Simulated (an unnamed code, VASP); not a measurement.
# Cross-check of CaS between VASP and the unnamed code, part 2 of 2

Wanted: the spread between two codes on one cell, functional and k mesh. The cell is taken from a series of VASP runs on this material, whose earlier steps may have relaxed, scaled or displaced it; both programs get it as it stands.

VASP 6.6.1 and the unnamed code.

So far: The starting structure; the unnamed code: band structure, HSE06; VASP: band structure, HSE06.

## 3. VASP: band structure, HSE06 (continued)

Level of this step: HSE06; plane waves and PAW (Ca_sv, S) (VASP).

Numbers of over 12 decimals in the logs are rounded to 6 here.

From OUTCAR (step 3):

```text
ion  position               nearest neighbor table
   1  0.000  0.000  0.000-   2 2.84   2 2.84   2 2.84   2 2.84   2 2.84   2 2.84
   2  0.500  0.500  0.500-   1 2.84   1 2.84   1 2.84   1 2.84   1 2.84   1 2.84

  LATTYP: Found a face centered cubic cell.
 ALAT       =     5.6860000000

 Subroutine GETGRP returns: Found 48 space group operations
 (whereof 48 operations were pure point group operations)

The static configuration has the point symmetry O_h .

 Found      8 irreducible k-points:

   k-points           NKPTS =      8   k-points in BZ     NKDIM =     64   number of bands    NBANDS=     14

   dimension x,y,z NGX =    28 NGY =   28 NGZ =   28
   dimension x,y,z NGXF=    56 NGYF=   56 NGZF=   56

   ENCUT  =  400.0 eV  29.40 Ry    5.42 a.u.   6.56  6.56  6.56*2*pi/ulx,y,z

   NELECT =      16.0000    total number of electrons

 k-points in reciprocal lattice and weights: Automatic mesh
   0.00000000  0.00000000  0.00000000       0.016
   0.25000000  0.00000000  0.00000000       0.125
   0.50000000  0.00000000  0.00000000       0.062
   0.25000000  0.25000000  0.00000000       0.094
   0.50000000  0.25000000  0.00000000       0.375
  -0.25000000  0.25000000  0.00000000       0.188
   0.50000000  0.50000000  0.00000000       0.047
  -0.25000000  0.50000000  0.25000000       0.094

  exchange ACFDT corr.  =         0.00000000  see jH, gK, PRB 81, 115126

 average (electrostatic) potential at core
       1 -40.3457       2 -83.0667

 E-fermi :   2.2153

 k-point     1 :       0.0000    0.0000    0.0000
  band No.  band energies     occupation
    ...
      4     -19.5521      2.00000
      5     -10.4018      2.00000
      6       2.1249      2.00000
      7       2.1249      2.00000
      8       2.1249      2.00000
      9       7.3551      0.00000
     10       7.6232      0.00000
     11       7.6232      0.00000
     12       7.6232      0.00000
     13       8.2976      0.00000
    ...

 k-point     2 :       0.2500    0.0000    0.0000
  band No.  band energies     occupation
    ...
      4     -19.5578      2.00000
      5      -9.9675      2.00000
      6       0.1513      2.00000
      7       1.4267      2.00000
      8       1.4267      2.00000
      9       7.6080      0.00000
     10       8.5439      0.00000
     11       8.5439      0.00000
     12       9.6825      0.00000
     13       9.8411      0.00000
    ...

 k-point     3 :       0.5000    0.0000    0.0000
  band No.  band energies     occupation
    ...
      4     -19.5635      2.00000
      5      -9.4757      2.00000
      6      -1.2813      2.00000
      7       0.8933      2.00000
      8       0.8933      2.00000
      9       8.3356      0.00000
     10       9.8256      0.00000
     11      10.0654      0.00000
     12      10.0654      0.00000
     13      12.1896      0.00000
    ...

  Total        0.1879073      0.1879073      0.1879073     -0.0000000      0.0000000      0.0000000
  in kB        6.5507896      6.5507896      6.5507896     -0.0000000      0.0000000      0.0000000
  external PRESSURE =       6.5507896 kB  Pullay stress =       0.0000000 kB

  energy-cutoff  :      400.00
  volume of cell :       45.96
      direct lattice vectors                 reciprocal lattice vectors
     0.000000000  2.843000000  2.843000000    -0.175870559  0.175870559  0.175870559
     2.843000000  0.000000000  2.843000000     0.175870559 -0.175870559  0.175870559
     2.843000000  2.843000000  0.000000000     0.175870559  0.175870559 -0.175870559

 POSITION                                       TOTAL-FORCE (eV/Angst)
 -----------------------------------------------------------------------------------
      0.00000      0.00000      0.00000        -0.000000      0.000000      0.000000
      2.84300      2.84300      2.84300         0.000000     -0.000000      0.000000
 -----------------------------------------------------------------------------------
    total drift:                                0.000000      0.000000      0.000000

  FREE ENERGIE OF THE ION-ELECTRON SYSTEM (eV)
  ---------------------------------------------------
  free  energy   TOTEN  =       -11.6691925955 eV

  energy  without entropy=      -11.6691925955  energy(sigma->0) =      -11.66919260

 total charge
# of ion       s       p       d       tot
------------------------------------------
    1        2.029   5.863   0.206   8.099
    2        1.306   2.502   0.000   3.808
--------------------------------------------------
tot          3.335   8.366   0.206  11.907

[... 3 further parts left out ...]
```

The run ends at a pressure of 0.66 GPa.

## 4. Comparison

Known differences besides the potentials themselves: exact exchange at q = 0 is treated differently, which shows on coarse meshes; VASP keeps PBE cores, the unnamed code makes them for the functional; the cutoff is 420 eV in the unnamed code and 400 eV in VASP; VASP takes a coarser grid for exact exchange (PRECFOCK = Fast). Total energies have different zeros and are not compared.

The two programs side by side:

| quantity | unnamed code | VASP | difference |
| --- | --- | --- | --- |
| pressure (GPa) | 0.48 | 0.66 | -0.18 |
| gap over the path points (eV) | 3.419 | 3.411 | +0.008 |

Levels at points of the path, from each program's valence-band top (eV; 3 filled, then empty):

| k (reciprocal lattice) | unnamed code | VASP |
| --- | --- | --- |
| 0.000 0.000 0.000 | 0.00 0.00 0.00 5.24 5.50 5.50 | 0.00 0.00 0.00 5.23 5.50 5.50 |
| 0.500 0.000 0.500 | -2.56 -0.91 -0.91 3.42 7.16 7.17 | -2.56 -0.91 -0.91 3.41 7.16 7.18 |
| 0.500 0.214 0.714 | -2.13 -1.80 -1.65 5.59 6.75 7.38 | -2.13 -1.80 -1.66 5.59 6.75 7.38 |
| 0.411 0.339 0.750 | -2.25 -2.02 -1.20 4.99 7.59 7.76 | -2.25 -2.03 -1.20 4.99 7.60 7.77 |
| 0.161 0.161 0.321 | -1.97 -0.79 -0.73 5.74 6.18 6.41 | -1.97 -0.80 -0.73 5.74 6.18 6.41 |
| 0.214 0.214 0.214 | -1.60 -0.56 -0.56 5.44 6.19 6.19 | -1.61 -0.56 -0.56 5.44 6.20 6.20 |
| 0.554 0.393 0.554 | -3.11 -1.50 -1.21 6.19 7.24 7.89 | -3.11 -1.50 -1.21 6.20 7.24 7.91 |
| 0.589 0.250 0.661 | -2.25 -2.02 -1.20 4.99 7.59 7.76 | -2.25 -2.03 -1.20 4.99 7.60 7.77 |
| 0.500 0.286 0.714 | -2.16 -1.94 -1.55 6.18 6.20 7.52 | -2.16 -1.94 -1.55 6.18 6.20 7.52 |
| 0.500 0.500 0.500 | -3.40 -1.23 -1.23 6.21 7.69 7.93 | -3.41 -1.23 -1.23 6.21 7.70 7.94 |

Among the levels compared at these points, filled levels agree within 7 meV and empty ones within 14 meV.

## 5. Summary of results

```
difference in gap over the path points (band structure, HSE06) : 0.0078 eV
```

The difference in gap over the path points is 0.0078 eV (band structure, HSE06), within the 0.08 eV picked in this series as the mark of a large difference. How closely two codes agree says nothing of how well the functional describes the real material.

What the underlying runs cost (SCF and bands, HSE06, CaS, 2 atoms, k-mesh 4×4×4), on shared hosts:

| program | cutoff | hardware | wall time |
| --- | --- | --- | --- |
| VASP | 400 eV | 4 MPI ranks of AMD EPYC 9R45 (Zen 5) | not given |
| unnamed code | 420 eV | 4 threads of Arm Neoverse V2 | 9.7 s |

[Lines on the potential files, build, host, timing and source positions are cut from VASP's logs without a mark.]

[Logs are printed without paths, hosts, clocks, repeated set-up lines and the standing remarks that a program may print on its own settings, such as how far it seeks lower states.]

[Hosts, paths, dates, database ids (printed as entryN), source tags and the programs' standing remarks are cut or masked in the printed files.]
